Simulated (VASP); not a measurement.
# YTl (Pm-3m) in VASP: further runs

The runs below take YTl through relaxation of the atoms, with PBEsol.

Everything below comes from runs of VASP 6.6.1. Logs are shortened: lines on timing, memory, paths and dates and some standing lists are left out, and cuts for length are marked.

### Step 1. The cell of the first run

Symmetry: Pm-3m, No. 221, cubic system. Conventional cell: a = 2.895 Å, b = 2.895 Å, c = 2.895 Å, α = 90.00°, β = 90.00°, γ = 90.00°. Y (site symmetry m-3m) has 8 Tl at 2.51 Å and 6 Y at 2.89 Å within 3.3 Å. Within 3.3 Å of Tl (site symmetry m-3m) lie 8 Y at 2.51 Å and 6 Tl at 2.89 Å.

### Step 2. Relaxation of the atoms, PBEsol

Input file INCAR:

```
SYSTEM = YTl
PREC = Accurate
ENCUT = 520
EDIFF = 1E-6
ISMEAR = -1
SIGMA = 0.05
LREAL = .False.
LASPH = .True.
NELM = 80
ALGO = Normal
ISIF = 2
LWAVE = .False.
LCHARG = .False.
GGA = PS
IBRION = 2
NSW = 50
EDIFFG = -0.01
```

Input file KPOINTS:

```
regular mesh
0
Gamma
  10 10 10
  0 0 0
```

Input file POSCAR:

```
YTl
1.0
    2.8948129104      0.0000000000      0.0000000000
    0.0000000000      2.8948129104      0.0000000000
    0.0000000000      0.0000000000      2.8948129104
Y Tl
1 1
Direct
    0.5000000000      0.5000000000      0.5000000000
    0.0000000000      0.0000000000      0.0000000000
```

Potentials or basis: VASP PAW PBE potentials, release 64 (Y_sv, Tl_d).

The run is started by

```bash
$ cat potpaw_PBE.64/Y_sv/POTCAR potpaw_PBE.64/Tl_d/POTCAR > POTCAR
$ mpirun -np 1 vasp_std > vasp.out
```

OUTCAR:

```text
SYSTEM = YTl
   PREC = Accurate
   ENCUT = 520
   EDIFF = 1E-6
   ISMEAR = -1
   LREAL = .False.
   LASPH = .True.
   NELM = 80
   ISIF = 2
   GGA = PS
   IBRION = 2
   NSW = 50
   EDIFFG = -0.01

 ion  position               nearest neighbor table
   1  0.500  0.500  0.500-   2 2.51   2 2.51   2 2.51   2 2.51   2 2.51   2 2.51   2 2.51   2 2.51

   2  0.000  0.000  0.000-   1 2.51   1 2.51   1 2.51   1 2.51   1 2.51   1 2.51   1 2.51   1 2.51

  LATTYP: Found a simple cubic cell.
 ALAT       =     2.8948129104

  Lattice vectors:

 A1 = (   2.8948129104,   0.0000000000,   0.0000000000)
 A2 = (   0.0000000000,   2.8948129104,   0.0000000000)
 A3 = (   0.0000000000,   0.0000000000,   2.8948129104)

Analysis of symmetry for initial positions (statically):
=====================================================================
 Subroutine PRICEL returns:
 Original cell was already a primitive cell.

 Routine SETGRP: Setting up the symmetry group for a
 simple cubic supercell.

 Subroutine GETGRP returns: Found 48 space group operations
 (whereof 48 operations were pure point group operations)
 out of a pool of 48 trial point group operations.

The static configuration has the point symmetry O_h .

Analysis of symmetry for dynamics (positions and initial velocities):
=====================================================================
 Subroutine PRICEL returns:
 Original cell was already a primitive cell.

 Routine SETGRP: Setting up the symmetry group for a
 simple cubic supercell.

 Subroutine GETGRP returns: Found 48 space group operations
 (whereof 48 operations were pure point group operations)
 out of a pool of 48 trial point group operations.

The dynamic configuration has the point symmetry O_h .

 Subroutine INISYM returns: Found 48 space group operations
 (whereof 48 operations are pure point group operations),
 and found     1 'primitive' translations

----------------------------------------------------------------------------------------

                                     Primitive cell

  volume of cell :      24.2584

  direct lattice vectors                    reciprocal lattice vectors
     2.894812910  0.000000000  0.000000000     0.345445468  0.000000000  0.000000000
     0.000000000  2.894812910  0.000000000     0.000000000  0.345445468  0.000000000
[... 78 lines left out ...]
   ICHARG =      2    charge: 1-file 2-atom 10-const
   ISPIN  =      1    spin polarized calculation?
   LNONCOLLINEAR =      F non collinear calculations
   LSORBIT =      F    spin-orbit coupling
   LASPH  =      T    aspherical Exc in radial PAW
   ENCUT  =  520.0 eV  38.22 Ry    6.18 a.u.   5.38  5.38  5.38*2*pi/ulx,y,z
   NELM   =     80;   NELMIN=  2; NELMDL= -5     # of ELM steps
   EDIFF  = 0.1E-05   stopping-criterion for ELM
   LREAL  =      F    real-space projection
   EDIFFG = -.1E-01   stopping-criterion for IOM
   NSW    =     50    number of steps for IOM
   IBRION =      2    ionic relax: 0-MD 1-quasi-New 2-CG
   NFREE  =      1    steps in history (QN), initial steepest desc. (CG)
   ISIF   =      2    stress and relaxation
   ISYM   =      2    0-nonsym 1-usesym 2-fastsym
   POTIM  = 0.5000    time-step for ionic-motion
   TEBEG  =    0.0;   TEEND  =   0.0 temperature during run
   PSTRESS=    0.0 pullay stress
   NELECT =      24.0000    total number of electrons
   NUPDOWN=      -1.0000    fix difference up-down
   EMIN   =  10.00;   EMAX   =-10.00  energy-range for DOS
   EFERMI =   0.00;   METHOD = LEGACY
   ISMEAR =    -1;   SIGMA  =   0.05  broadening in eV -4-tet -1-fermi 0-gaus
   EFERMI_NEDOS =   21; number of points for ismear=-14 and -15
   IALGO  =     38    algorithm
   IMIX   =      4    mixing-type and parameters
     AMIX     =   0.40;   BMIX     =  1.00
     AMIX_MAG =   1.60;   BMIX_MAG =  1.00
  volume/ion in A,a.u.               =      12.13        81.85
  Fermi-wavevector in a.u.,A,eV,Ry     =   1.631266  3.082645 36.205488  2.661028
  Thomas-Fermi vector in A             =   2.723430
   LORBIT       =      0    0 simple, 1 ext, 2 COOP (PROOUT), +10 PAW based schemes
   GGA     = PS    functional components
   LHFCALC =     F    Hartree Fock is set to
   AEXX    =    0.0000 exact exchange contribution
   IVDW    =     0    specifies the selected vdW correction
   LEPSILON=     F    determine dielectric tensor
   LRPA    =     F    only Hartree local field effects (RPA)
 conjugate gradient relaxation of ions
 non-spin polarized calculation
  energy-cutoff  :      520.00
  volume of cell :       24.26
 maximum number of plane-waves:       672
 NGX is ok and might be reduce to    24
   NGX = 11   NGY = 11   NGZ = 11

 number of electron      24.0000002 magnetization

 Free energy of the ion-electron system (eV)
  ---------------------------------------------------
  ext. energy  EPLUGINS =         0.00000000
  ---------------------------------------------------
  free energy    TOTEN  =         1.20790173 eV

  energy without entropy =        1.21358945  energy(sigma->0) =        1.21074559

 E-fermi :  15.3079     XC(G=0): -14.8534

 val. band max:       15.2223832619   @ k =   0.5000   0.0000   0.0000
 cond. band min:      15.3121541619   @ k =   0.5000   0.4000   0.4000
 fundamental gap:      0.0897708999
 Fermi energy:        15.3079305130

 k-point     1 :       0.0000    0.0000    0.0000
  band No.  band energies     occupation
      1     -26.6903      2.00000
      2      -6.1236      2.00000
      3      -6.1236      2.00000
      4      -6.1236      2.00000
      5      -0.5647      2.00000
      6      -0.5647      2.00000
[... 433 lines left out ...]
      3      -6.5350      2.00000
      4      -6.4528      2.00000
      5      -0.0174      2.00000
      6       1.0995      2.00000
[... 8 lines left out ...]
     15      20.4699      0.00000
     16      23.0126      0.00000

 [... further k-points ...]
[... 5 lines left out ...]
  --------------------------------------------------------------------------------------
  -------------------------------------------------------------------------------------
  Total       39.3328523     39.3328523     39.3328523      0.0000000     -0.0000000     -0.0000000
  in kB     2597.7928743   2597.7928743   2597.7928743      0.0000000     -0.0000000     -0.0000000
  external PRESSURE =    2597.7928743 kB  Pullay stress =       0.0000000 kB

 VOLUME and BASIS-vectors are now :
 -----------------------------------------------------------------------------
  energy-cutoff  :      520.00
  volume of cell :       24.26
      direct lattice vectors                 reciprocal lattice vectors
     2.894812910  0.000000000  0.000000000     0.345445468  0.000000000  0.000000000
     0.000000000  2.894812910  0.000000000     0.000000000  0.345445468  0.000000000
     0.000000000  0.000000000  2.894812910     0.000000000  0.000000000  0.345445468

 POSITION                                       TOTAL-FORCE (eV/Angst)
 -----------------------------------------------------------------------------------
      1.44741      1.44741      1.44741         0.000000      0.000000      0.000000
      0.00000      0.00000      0.00000         0.000000      0.000000      0.000000
 -----------------------------------------------------------------------------------
    total drift:                                0.000000      0.000000     -0.000000

  FREE ENERGIE OF THE ION-ELECTRON SYSTEM (eV)
  ---------------------------------------------------
  free  energy   TOTEN  =         1.2079017286 eV

  energy  without entropy=        1.2135894539  energy(sigma->0) =        1.21074559

 reached required accuracy - stopping structural energy minimisation
```

OSZICAR:

```text
N       E                     dE             d eps       ncg     rms          rms(c)
DAV:   1     0.128467333543E+03    0.12847E+03   -0.14119E+04  1840   0.160E+03
DAV:   2     0.399379997862E+01   -0.12447E+03   -0.12336E+03  2200   0.333E+02
DAV:   3     0.820765831624E+00   -0.31730E+01   -0.31590E+01  2128   0.469E+01
DAV:   4     0.727454986090E+00   -0.93311E-01   -0.93301E-01  2328   0.624E+00
DAV:   5     0.726127649267E+00   -0.13273E-02   -0.13273E-02  2104   0.697E-01    0.897E+01
DAV:   6     0.114887321941E+01    0.42275E+00   -0.78366E-01  2208   0.930E+00    0.517E+01
DAV:   7     0.120201347372E+01    0.53140E-01   -0.56639E-01  2456   0.622E+00    0.260E+00
DAV:   8     0.120700190605E+01    0.49884E-02   -0.38608E-02  1872   0.213E+00    0.626E-01
DAV:   9     0.120781492418E+01    0.81302E-03   -0.38830E-03  1920   0.625E-01    0.336E-01
DAV:  10     0.120789503919E+01    0.80115E-04   -0.67160E-04  2144   0.240E-01    0.135E-01
DAV:  11     0.120790038022E+01    0.53410E-05   -0.13796E-04  1896   0.121E-01    0.139E-02
DAV:  12     0.120790174715E+01    0.13669E-05   -0.14460E-05  1936   0.435E-02    0.116E-02
DAV:  13     0.120790172856E+01   -0.18591E-07   -0.74621E-07  1288   0.939E-03
   1 F= 0.12079017E+01 E0= 0.12107456E+01  d E =0.120790E+01
```

CONTCAR:

```text
YTl
   1.00000000000000
     2.8948129104000002    0.0000000000000000    0.0000000000000000
     0.0000000000000000    2.8948129104000002    0.0000000000000000
     0.0000000000000000    0.0000000000000000    2.8948129104000002
  Y               Tl
     1     1
Direct
     0.5000000000000000    0.5000000000000000    0.5000000000000000
     0.0000000000000000    0.0000000000000000    0.0000000000000000

  0.00000000E+00  0.00000000E+00  0.00000000E+00
  0.00000000E+00  0.00000000E+00  0.00000000E+00
```

It took 22 s on 1 thread of AMD EPYC 7R13 (Zen 3), shared host; peak memory 0.14 GiB.

Results:

- Free energy: 1.2079 eV
- Pressure after relaxing: 259.8 GPa
- Band gap on the k mesh: zero (bands 12 and 13 overlap by 2.91 eV)

Final structure:
```
Y Tl
1.0
     2.89481    0.00000    0.00000
     0.00000    2.89481    0.00000
     0.00000    0.00000    2.89481
Y Tl
1 1
Direct
  0.50000 0.50000 0.50000
  0.00000 0.00000 0.00000
```

Caveat: the relaxation stopped at its first step, so nothing moved; the PAW data sets were made with another functional, which shifts forces and pressure a little; spin-orbit coupling is left out, which moves the levels of the heavy elements.

### Step 3. Relaxation of the atoms, PBEsol

This run uses another cell than the first one, of 13.48 Å³/atom.

Input file INCAR:

```
SYSTEM = YTl
PREC = Accurate ; ENCUT = 520
EDIFF = 1E-6 ; ISMEAR = -1
SIGMA = 0.05 ; LREAL = .False.
LASPH = .True. ; NELM = 80
ALGO = Normal ; ISIF = 2
LWAVE = .False. ; LCHARG = .False.
GGA = PS ; IBRION = 2
NSW = 50 ; EDIFFG = -0.01
```

Input file KPOINTS:

```
Automatic mesh
0
Gamma
  10 10 10
  0 0 0
```

Input file POSCAR:

```
YTl
1.0
    2.9982855912      0.0000000000      0.0000000000
    0.0000000000      2.9982855912      0.0000000000
    0.0000000000      0.0000000000      2.9982855912
Y Tl
1 1
Direct
    0.5000000000      0.5000000000      0.5000000000
    0.0000000000      0.0000000000      0.0000000000
```

Potentials or basis: VASP PAW PBE potentials, release 64 (Y_sv, Tl_d).

The run is started by

```bash
$ cat potpaw_PBE.64/Y_sv/POTCAR potpaw_PBE.64/Tl_d/POTCAR > POTCAR
$ mpirun -np 1 vasp_std > vasp.out
```

Run time: 22 s. Hardware: 1 thread of AMD EPYC 7R13 (Zen 3), shared host; peak memory 0.14 GiB.

Results (log left out):

```yaml
Free_energy: -2.4495 eV
Pressure_after_relaxing: 180.9 GPa
Band_gap_on_the_k_mesh: zero (bands 12 and 13 overlap by 3.14 eV)
```

Final structure:
```
CELL_PARAMETERS angstrom
2.99829 0.00000 0.00000
0.00000 2.99829 0.00000
0.00000 0.00000 2.99829
ATOMIC_POSITIONS crystal
Y 0.50000 0.50000 0.50000
Tl 0.00000 0.00000 0.00000
```

Levels at points of the mesh, in eV from the Fermi level:
```csv
k point,band 8,band 9,band 10,band 11,band 12,band 13,band 14,band 15,band 16
"(0.00, 0.00, 0.00)",-13.12,-13.12,-12.38,-0.42,-0.42,6.75,6.75,6.75,6.89
"(0.50, 0.00, 0.00)",-12.82,-12.82,-6.28,-5.85,-1.80,0.24,0.24,5.64,9.06
"(0.50, 0.50, 0.00)",-13.79,-12.17,-7.88,-0.26,-0.26,0.85,4.86,4.86,9.02
"(0.50, 0.50, 0.50)",-12.13,-12.13,-5.39,-5.39,-5.39,-2.70,9.47,9.47,10.71
```

Caveat: the relaxation stopped at its first step, so nothing moved; the PAW data sets were made with another functional, which shifts forces and pressure a little; spin-orbit coupling is left out, which moves the levels of the heavy elements.

The gap in the log of VASP goes by the Fermi energy; the results here count the filled bands.